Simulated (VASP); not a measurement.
# LaAgSb2 (P4/nmm) in VASP: a series of runs, part 2 of 2

VASP 6.6.1. Earlier steps stand in the parts before.

### 3 Single point, LDA

This run uses another cell than the first one, of 24.89 Å³/atom.

Contents of INCAR:

```
ALGO = Normal
EDIFF = 1E-7
ENCUT = 520
GGA = CA
ISIF = 2
ISMEAR = -1
LASPH = T
LCHARG = F
LREAL = F
LWAVE = F
NBANDS = 42
NELM = 60
PREC = Accurate
SIGMA = 0.2
```

Contents of KPOINTS:

```
k-points
0
Gamma
  6 6 3
```

Contents of POSCAR:

```
LaAgSb2
1.0
    4.3549430489      0.0000000000      0.0000000000
    0.0000000000      4.3549430489      0.0000000000
    0.0000000000      0.0000000000     10.4973751063
La Ag Sb
2 2 4
Direct
    0.5000000000      0.0000000000      0.7418404349
    0.0000000000      0.5000000000      0.2581595651
    0.0000000000      0.0000000000      0.0000000000
    0.5000000000      0.5000000000      0.0000000000
    0.5000000000      0.0000000000      0.1695838414
    0.0000000000      0.5000000000      0.8304161586
    0.0000000000      0.0000000000      0.5000000000
    0.5000000000      0.5000000000      0.5000000000
```

Potentials or basis: VASP PAW LDA potentials, release 64 (La, Ag, Sb).

On the command line:

```console
$ cat potpaw_LDA.64/La/POTCAR potpaw_LDA.64/Ag/POTCAR potpaw_LDA.64/Sb/POTCAR > POTCAR
$ mpirun -np 1 vasp_std > vasp.out
```

OUTCAR:

```text
EDIFF = 1E-7
   ENCUT = 520
   GGA = CA
   ISIF = 2
   ISMEAR = -1
   LASPH = T
   LREAL = F
   NELM = 60
   PREC = Accurate

 ion  position               nearest neighbor table
   1  0.500  0.000  0.742-   6 3.22   6 3.22   6 3.22   6 3.22   8 3.34   8 3.34   7 3.34   7 3.34
                             3 3.48   4 3.48   4 3.48   3 3.48
   2  0.000  0.500  0.258-   5 3.22   5 3.22   5 3.22   5 3.22   7 3.34   8 3.34   8 3.34   7 3.34
                             4 3.48   3 3.48   4 3.48   3 3.48
   3  0.000  0.000  0.000-   5 2.81   6 2.81   6 2.81   5 2.81   4 3.08   4 3.08   4 3.08   4 3.08
                             1 3.48   2 3.48   2 3.48   1 3.48
   4  0.500  0.500  0.000-   5 2.81   6 2.81   5 2.81   6 2.81   3 3.08   3 3.08   3 3.08   3 3.08
                             2 3.48   1 3.48   2 3.48   1 3.48
   5  0.500  0.000  0.170-   3 2.81   4 2.81   4 2.81   3 2.81   2 3.22   2 3.22   2 3.22   2 3.22

   6  0.000  0.500  0.830-   3 2.81   4 2.81   3 2.81   4 2.81   1 3.22   1 3.22   1 3.22   1 3.22

   7  0.000  0.000  0.500-   8 3.08   8 3.08   8 3.08   8 3.08   2 3.34   1 3.34   1 3.34   2 3.34

   8  0.500  0.500  0.500-   7 3.08   7 3.08   7 3.08   7 3.08   2 3.34   2 3.34   1 3.34   1 3.34

  LATTYP: Found a simple tetragonal cell.
 ALAT       =     4.3549430489
 C/A-ratio  =     2.4104506048

  Lattice vectors:

 A1 = (   4.3549430489,   0.0000000000,   0.0000000000)
 A2 = (   0.0000000000,   4.3549430489,   0.0000000000)
 A3 = (   0.0000000000,   0.0000000000,  10.4973751063)

Analysis of symmetry for initial positions (statically):
=====================================================================
 Subroutine PRICEL returns:
 Original cell was already a primitive cell.

 Routine SETGRP: Setting up the symmetry group for a
 simple tetragonal supercell.

 Subroutine GETGRP returns: Found 16 space group operations
 (whereof  8 operations were pure point group operations)
 out of a pool of 16 trial point group operations.

The static configuration has the point symmetry D_2d.
[... 145 lines left out ...]
  Thomas-Fermi vector in A             =   2.258120
   LORBIT       =      0    0 simple, 1 ext, 2 COOP (PROOUT), +10 PAW based schemes
   GGA     = CA    functional components
   LHFCALC =     F    Hartree Fock is set to
   AEXX    =    0.0000 exact exchange contribution
   IVDW    =     0    specifies the selected vdW correction
   LEPSILON=     F    determine dielectric tensor
   LRPA    =     F    only Hartree local field effects (RPA)
 non-spin polarized calculation
  energy-cutoff  :      520.00
  volume of cell :      199.09
 maximum number of plane-waves:      5424
   NGX = 17   NGY = 17   NGZ = 39

 number of electron      64.0000002 magnetization

 Free energy of the ion-electron system (eV)
  ---------------------------------------------------
  ext. energy  EPLUGINS =         0.00000000
  ---------------------------------------------------
  free energy    TOTEN  =       -44.39194996 eV

  energy without entropy =      -44.09487802  energy(sigma->0) =      -44.24341399

 E-fermi :   8.8144     XC(G=0): -10.8272

 val. band max:        8.7086600967   @ k =   0.3333   0.0000   0.3333
 cond. band min:       8.8533274958   @ k =   0.0000   0.0000   0.3333
 fundamental gap:      0.1446673992
 Fermi energy:         8.8144354738

 k-point     1 :       0.0000    0.0000    0.0000
  band No.  band energies     occupation
      1     -23.5214      2.00000
      2     -23.5201      2.00000
      3      -7.5852      2.00000
      4      -7.4520      2.00000
      5      -7.2863      2.00000
      6      -7.2863      2.00000
[... 889 lines left out ...]
     41      10.9853      0.00004
     42      11.0228      0.00003

------------------------ aborting loop because EDIFF is reached ----------------------------------------

  FORCE on cell =-STRESS in cart. coord.  units (eV):
  Direction    XX          YY          ZZ          XY          YZ          ZX
  --------------------------------------------------------------------------------------
  -------------------------------------------------------------------------------------
  Total        0.1996278      0.1996278      0.1313110      0.0000000      0.0000000     -0.0000000
  in kB        1.6065194      1.6065194      1.0567350      0.0000000      0.0000000     -0.0000000
  external PRESSURE =       1.4232580 kB  Pullay stress =       0.0000000 kB

 VOLUME and BASIS-vectors are now :
 -----------------------------------------------------------------------------
  energy-cutoff  :      520.00
  volume of cell :      199.09
      direct lattice vectors                 reciprocal lattice vectors
     4.354943049  0.000000000  0.000000000     0.229624128  0.000000000  0.000000000
     0.000000000  4.354943049  0.000000000     0.000000000  0.229624128  0.000000000
     0.000000000  0.000000000 10.497375106     0.000000000  0.000000000  0.095261910

 POSITION                                       TOTAL-FORCE (eV/Angst)
 -----------------------------------------------------------------------------------
      2.17747      0.00000      7.78738         0.000000     -0.000000     -0.004000
      0.00000      2.17747      2.71000        -0.000000     -0.000000      0.004000
      0.00000      0.00000      0.00000         0.000000     -0.000000      0.000000
      2.17747      2.17747      0.00000         0.000000      0.000000      0.000000
      2.17747      0.00000      1.78019         0.000000      0.000000      0.022647
      0.00000      2.17747      8.71719         0.000000     -0.000000     -0.022647
      0.00000      0.00000      5.24869         0.000000     -0.000000      0.000000
      2.17747      2.17747      5.24869         0.000000      0.000000      0.000000
 -----------------------------------------------------------------------------------
    total drift:                                0.000000     -0.000000     -0.000000

  FREE ENERGIE OF THE ION-ELECTRON SYSTEM (eV)
  ---------------------------------------------------
  free  energy   TOTEN  =       -44.3919499566 eV

  energy  without entropy=      -44.0948780187  energy(sigma->0) =      -44.24341399
```

OSZICAR:

```text
N       E                     dE             d eps       ncg     rms          rms(c)
DAV:   1     0.595930289493E+03    0.59593E+03   -0.22996E+04  1680   0.184E+03
DAV:   2     0.922683641722E+02   -0.50366E+03   -0.45854E+03  2002   0.354E+02
DAV:   3    -0.256351079657E+02   -0.11790E+03   -0.10980E+03  2216   0.175E+02
[... 12 lines left out ...]
DAV:  16    -0.443919494863E+02   -0.17280E-06   -0.18813E-06  1440   0.226E-03    0.936E-04
DAV:  17    -0.443919496309E+02   -0.14457E-06   -0.16225E-06  1488   0.263E-03    0.958E-05
DAV:  18    -0.443919497605E+02   -0.12954E-06   -0.12874E-06  1440   0.262E-03    0.923E-05
DAV:  19    -0.443919498673E+02   -0.10682E-06   -0.10671E-06  1440   0.147E-03    0.405E-05
DAV:  20    -0.443919499566E+02   -0.89345E-07   -0.88111E-07  1440   0.155E-03
   1 F= -.44391950E+02 E0= -.44243414E+02  d E =-.297072E+00
```

It took 2.5 min on 1 thread of Intel Xeon Platinum 8488C (Sapphire Rapids), shared host; peak memory 0.32 GiB.

What came out:

- Free energy: -44.3919 eV
- Pressure: 0.1 GPa
- Largest force: 0.023 eV/Å
- Band gap on the k mesh: zero (bands 32 and 33 overlap by 0.77 eV)

Forces on the atoms (eV/Å):
```
La   0.000  0.000 -0.004
La   0.000  0.000  0.004
Ag   0.000  0.000  0.000
Ag   0.000  0.000  0.000
Sb   0.000  0.000  0.023
Sb   0.000  0.000 -0.023
Sb   0.000  0.000  0.000
Sb   0.000  0.000  0.000
```

Levels at points of the mesh, in eV from the Fermi level:
```
           k point  band 29  band 30  band 31  band 32  band 33  band 34  band 35  band 36
(0.00, 0.00, 0.00)    -1.36    -0.74     0.18     0.28     0.28     1.30     1.76     1.88
(0.50, 0.00, 0.00)    -1.49    -1.49    -0.85    -0.85    -0.44    -0.44     1.90     1.90
(0.50, 0.50, 0.00)    -2.39    -2.39    -1.67    -1.67     1.76     1.76     2.00     2.00
```

Caveat: spin-orbit coupling is left out, which moves the levels of the heavy elements.

### 4 Single point, PBEsol

This run uses another cell than the first one, of 25.55 Å³/atom.

Contents of INCAR:

```
SYSTEM = LaAgSb2
PREC = Accurate
ENCUT = 520
EDIFF = 1E-7
ISMEAR = -1
SIGMA = 0.2
LREAL = .False.
LASPH = .True.
NELM = 60
ALGO = Normal
ISIF = 2
LWAVE = .False.
LCHARG = .False.
GGA = PS
NBANDS = 42
```

Contents of KPOINTS:

```
regular mesh
0
Gamma
  6 6 3
  0 0 0
```

Contents of POSCAR:

```
LaAgSb2
1.0
    4.3898818193      0.0000000000      0.0000000000
    0.0000000000      4.3898818193      0.0000000000
    0.0000000000      0.0000000000     10.6053937825
La Ag Sb
2 2 4
Direct
    0.5000000000      0.0000000000      0.7411458464
    0.0000000000      0.5000000000      0.2588541536
    0.0000000000      0.0000000000      0.0000000000
    0.5000000000      0.5000000000      0.0000000000
    0.5000000000      0.0000000000      0.1707648641
    0.0000000000      0.5000000000      0.8292351359
    0.0000000000      0.0000000000      0.5000000000
    0.5000000000      0.5000000000      0.5000000000
```

Potentials or basis: VASP PAW PBE potentials, release 64 (La, Ag, Sb).

On the command line:

```console
$ cat potpaw_PBE.64/La/POTCAR potpaw_PBE.64/Ag/POTCAR potpaw_PBE.64/Sb/POTCAR > POTCAR
$ mpirun -np 1 vasp_std > vasp.out
```

OUTCAR:

```text
SYSTEM = LaAgSb2
   PREC = Accurate
   ENCUT = 520
   EDIFF = 1E-7
   ISMEAR = -1
   LREAL = .False.
   LASPH = .True.
   NELM = 60
   ISIF = 2
   GGA = PS

 ion  position               nearest neighbor table
   1  0.500  0.000  0.741-   6 3.24   6 3.24   6 3.24   6 3.24   8 3.37   8 3.37   7 3.37   7 3.37
                             3 3.51   4 3.51   4 3.51   3 3.51
   2  0.000  0.500  0.259-   5 3.24   5 3.24   5 3.24   5 3.24   7 3.37   8 3.37   8 3.37   7 3.37
                             4 3.51   3 3.51   4 3.51   3 3.51
   3  0.000  0.000  0.000-   5 2.85   6 2.85   6 2.85   5 2.85   4 3.10   4 3.10   4 3.10   4 3.10
                             1 3.51   2 3.51   2 3.51   1 3.51
   4  0.500  0.500  0.000-   5 2.85   6 2.85   5 2.85   6 2.85   3 3.10   3 3.10   3 3.10   3 3.10
                             2 3.51   1 3.51   2 3.51   1 3.51
   5  0.500  0.000  0.171-   3 2.85   4 2.85   4 2.85   3 2.85   2 3.24   2 3.24   2 3.24   2 3.24

   6  0.000  0.500  0.829-   3 2.85   4 2.85   3 2.85   4 2.85   1 3.24   1 3.24   1 3.24   1 3.24

   7  0.000  0.000  0.500-   8 3.10   8 3.10   8 3.10   8 3.10   2 3.37   1 3.37   1 3.37   2 3.37

   8  0.500  0.500  0.500-   7 3.10   7 3.10   7 3.10   7 3.10   2 3.37   2 3.37   1 3.37   1 3.37

  LATTYP: Found a simple tetragonal cell.
 ALAT       =     4.3898818193
 C/A-ratio  =     2.4158722761

  Lattice vectors:

 A1 = (   4.3898818193,   0.0000000000,   0.0000000000)
 A2 = (   0.0000000000,   4.3898818193,   0.0000000000)
 A3 = (   0.0000000000,   0.0000000000,  10.6053937825)

Analysis of symmetry for initial positions (statically):
=====================================================================
 Subroutine PRICEL returns:
 Original cell was already a primitive cell.

 Routine SETGRP: Setting up the symmetry group for a
 simple tetragonal supercell.

 Subroutine GETGRP returns: Found 16 space group operations
 (whereof  8 operations were pure point group operations)
 out of a pool of 16 trial point group operations.

The static configuration has the point symmetry D_2d.
 The point group associated with its full space group is D_4h.

Analysis of symmetry for dynamics (positions and initial velocities):
[... 148 lines left out ...]
   LEPSILON=     F    determine dielectric tensor
   LRPA    =     F    only Hartree local field effects (RPA)
 non-spin polarized calculation
  energy-cutoff  :      520.00
  volume of cell :      204.38
 maximum number of plane-waves:      5552
 NGX is ok and might be reduce to    36
   NGX = 17   NGY = 17   NGZ = 39

 number of electron      64.0000005 magnetization

 Free energy of the ion-electron system (eV)
  ---------------------------------------------------
  ext. energy  EPLUGINS =         0.00000000
  ---------------------------------------------------
  free energy    TOTEN  =       -41.90594348 eV

  energy without entropy =      -41.60541241  energy(sigma->0) =      -41.75567795

 E-fermi :   8.4982     XC(G=0): -10.6276

 val. band max:        8.4024457200   @ k =   0.3333   0.0000   0.3333
 cond. band min:       8.5509077499   @ k =   0.0000   0.0000   0.3333
 fundamental gap:      0.1484620299
 Fermi energy:         8.4981501733

 k-point     1 :       0.0000    0.0000    0.0000
  band No.  band energies     occupation
      1     -24.0022      2.00000
      2     -24.0011      2.00000
      3      -7.9779      2.00000
      4      -7.8667      2.00000
      5      -7.7145      2.00000
      6      -7.7145      2.00000
[... 889 lines left out ...]
     41      10.8273      0.00002
     42      10.8565      0.00002

------------------------ aborting loop because EDIFF is reached ----------------------------------------

  FORCE on cell =-STRESS in cart. coord.  units (eV):
  Direction    XX          YY          ZZ          XY          YZ          ZX
  --------------------------------------------------------------------------------------
  -------------------------------------------------------------------------------------
  Total       -0.0204760     -0.0204760     -0.0569276      0.0000000      0.0000000     -0.0000000
  in kB       -0.1605176     -0.1605176     -0.4462734      0.0000000      0.0000000     -0.0000000
  external PRESSURE =      -0.2557695 kB  Pullay stress =       0.0000000 kB

 VOLUME and BASIS-vectors are now :
 -----------------------------------------------------------------------------
  energy-cutoff  :      520.00
  volume of cell :      204.38
      direct lattice vectors                 reciprocal lattice vectors
     4.389881819  0.000000000  0.000000000     0.227796565  0.000000000  0.000000000
     0.000000000  4.389881819  0.000000000     0.000000000  0.227796565  0.000000000
     0.000000000  0.000000000 10.605393783     0.000000000  0.000000000  0.094291643

 POSITION                                       TOTAL-FORCE (eV/Angst)
 -----------------------------------------------------------------------------------
      2.19494      0.00000      7.86014         0.000000      0.000000      0.000801
      0.00000      2.19494      2.74525         0.000000     -0.000000     -0.000801
      0.00000      0.00000      0.00000         0.000000      0.000000      0.000000
      2.19494      2.19494      0.00000        -0.000000     -0.000000      0.000000
      2.19494      0.00000      1.81103         0.000000     -0.000000      0.005569
      0.00000      2.19494      8.79437         0.000000      0.000000     -0.005569
      0.00000      0.00000      5.30270         0.000000     -0.000000      0.000000
      2.19494      2.19494      5.30270        -0.000000      0.000000      0.000000
 -----------------------------------------------------------------------------------
    total drift:                                0.000000      0.000000      0.000000

  FREE ENERGIE OF THE ION-ELECTRON SYSTEM (eV)
  ---------------------------------------------------
  free  energy   TOTEN  =       -41.9059434827 eV

  energy  without entropy=      -41.6054124144  energy(sigma->0) =      -41.75567795
```

stdout:

```text
POSCAR found type information on POSCAR LaAgSb
 POSCAR found :  3 types and       8 ions
 scaLAPACK will be used
 -----------------------------------------------------------------------------
|                                                                             |
|                                                                             |
|     You enforced a specific xc type in the INCAR file but a different       |
|     I HOPE YOU KNOW WHAT YOU ARE DOING!                                     |
|                                                                             |
 -----------------------------------------------------------------------------

 LDA part: xc-table for (Slater+PW92), standard interpolation
 POSCAR, INCAR and KPOINTS ok, starting setup
 FFT: planning ... GRIDC
 FFT: planning ... GRID_SOFT
 FFT: planning ... GRID
 WAVECAR not read
 entering main loop
```

Run time: 3.1 min. Hardware: 1 thread of Intel Xeon Platinum 8488C (Sapphire Rapids), shared host; peak memory 0.41 GiB.

Results:

```
Free energy            : -41.9059 eV
Pressure               : 0.0 GPa
Largest force          : 0.006 eV/Å
Band gap on the k mesh : zero (bands 32 and 33 overlap by 0.78 eV)
```

Forces in eV/Å, atoms in the order of the input:
```
La   0.000  0.000  0.001
La   0.000  0.000 -0.001
Ag   0.000  0.000  0.000
Ag   0.000  0.000  0.000
Sb   0.000  0.000  0.006
Sb   0.000  0.000 -0.006
Sb   0.000  0.000  0.000
Sb   0.000  0.000  0.000
```

Caveat: the PAW data sets were made with another functional, which shifts forces and pressure a little; spin-orbit coupling is left out, which moves the levels of the heavy elements.

### 5 Overview

```tsv
level	potentials or basis	cell	gap on the mesh (eV)	pressure (GPa)	largest force (eV/Å)
PBEsol+D3(BJ)	VASP PAW PBE potentials, release 64 (La, Ag, Sb)	a = 4.336, b = 4.336, c = 10.344 Å, 8 atoms, atomic positions A	none	0.0	0.01
LDA	VASP PAW LDA potentials, release 64 (La, Ag, Sb)	a = 4.355, b = 4.355, c = 10.497 Å, 8 atoms, atomic positions B	none	0.1	0.02
PBEsol	VASP PAW PBE potentials, release 64 (La, Ag, Sb)	a = 4.390, b = 4.390, c = 10.605 Å, 8 atoms, atomic positions C	none	0.0	0.01
```

Alike in all rows: task single point; no spin polarisation; k mesh 6 × 6 × 3; cutoff (eV) 520; smearing fermi-dirac 0.2 eV.

Caveats: spin-orbit coupling is left out, which moves the levels of the heavy elements; the PAW data sets were made with another functional, which shifts forces and pressure a little (at least some runs).

Total energies depend on the potentials used, so only differences within one code and one set of settings carry meaning.

The gap in the log of VASP goes by the Fermi energy; the results here count the filled bands.